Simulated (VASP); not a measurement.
## Re3Pd: single point with PBE

The system is Re3Pd.

```
CELL_PARAMETERS angstrom
2.66638 0.00000 0.00000
-1.33319 2.30915 0.00000
0.00000 0.00000 9.15261
ATOMIC_POSITIONS crystal
Re 0.00000 0.00000 0.50000
Re 0.66667 0.33333 0.29336
Re 0.66667 0.33333 0.70664
Pd 0.00000 0.00000 0.00000
```

The cell comes from a database or a generator and needn't be the stable form of this composition.

The cell isn't the ideal one: Pt replaced by Pd, lengths x 1.003, strained and moved within the space group.

| Property | Result |
| --- | --- |
| Program | VASP 6.6.1 |
| Task | single point |
| Functional | PBE |
| Potentials or basis | VASP PAW PBE potentials, release 64 (Re, Pd) |
| Cutoff | 520 eV |
| k mesh | 18 × 18 × 6 |
| Occupations | gaussian, width 0.1 eV |
| Spin | no spin polarisation |

```yaml
Pressure: 61.8 GPa
Largest_force: 8.770 eV/Å
Band_gap_on_the_k_mesh: none (metal or under the smearing width)
```

Forces on the atoms (eV/Å):
```
Re   0.000  0.000  0.000
Re   0.000  0.000 -8.770
Re   0.000  0.000  8.770
Pd   0.000  0.000  0.000
```

Stress tensor (GPa, compression positive):
```
56.05  0.00  0.00
 0.00 56.05  0.00
 0.00  0.00 73.19
```

Levels at points of the mesh, in eV from the Fermi level:
| k point | band 11 | band 12 | band 13 | band 14 | band 15 | band 16 | band 17 | band 18 | band 19 | band 20 |
| --- | --- | --- | --- | --- | --- | --- | --- | --- | --- | --- |
| (0.00, 0.00, 0.00) | -2.74 | -2.74 | -1.30 | -1.30 | -0.92 | -0.92 | -0.64 | 0.70 | 0.70 | 1.38 |
| (0.50, 0.00, 0.00) | -1.40 | -0.58 | 0.22 | 0.45 | 0.76 | 1.32 | 2.86 | 4.31 | 4.48 | 4.65 |
| (0.00, 0.00, 0.50) | -2.66 | -2.16 | -1.36 | -1.36 | -0.81 | -0.81 | -0.57 | 0.20 | 0.63 | 0.63 |
| (0.50, 0.00, 0.50) | -1.58 | -0.06 | 0.23 | 0.55 | 0.65 | 1.81 | 2.56 | 4.31 | 4.39 | 4.96 |

It took 6.6 min on 1 thread of Intel(R) Xeon(R) Platinum 8488C (Sapphire Rapids), with other jobs on the host, peak memory 0.31 GiB.

Caveat: the cell as given lies far from equilibrium; so large a pressure means that the cell lies far from this level's equilibrium, or that cutoff or potentials fall short; forces of over 1 eV/Å show positions far from the minimum, so gaps and moduli don't describe the material at rest. Spin-orbit coupling is left out, which matters for the levels of Re.
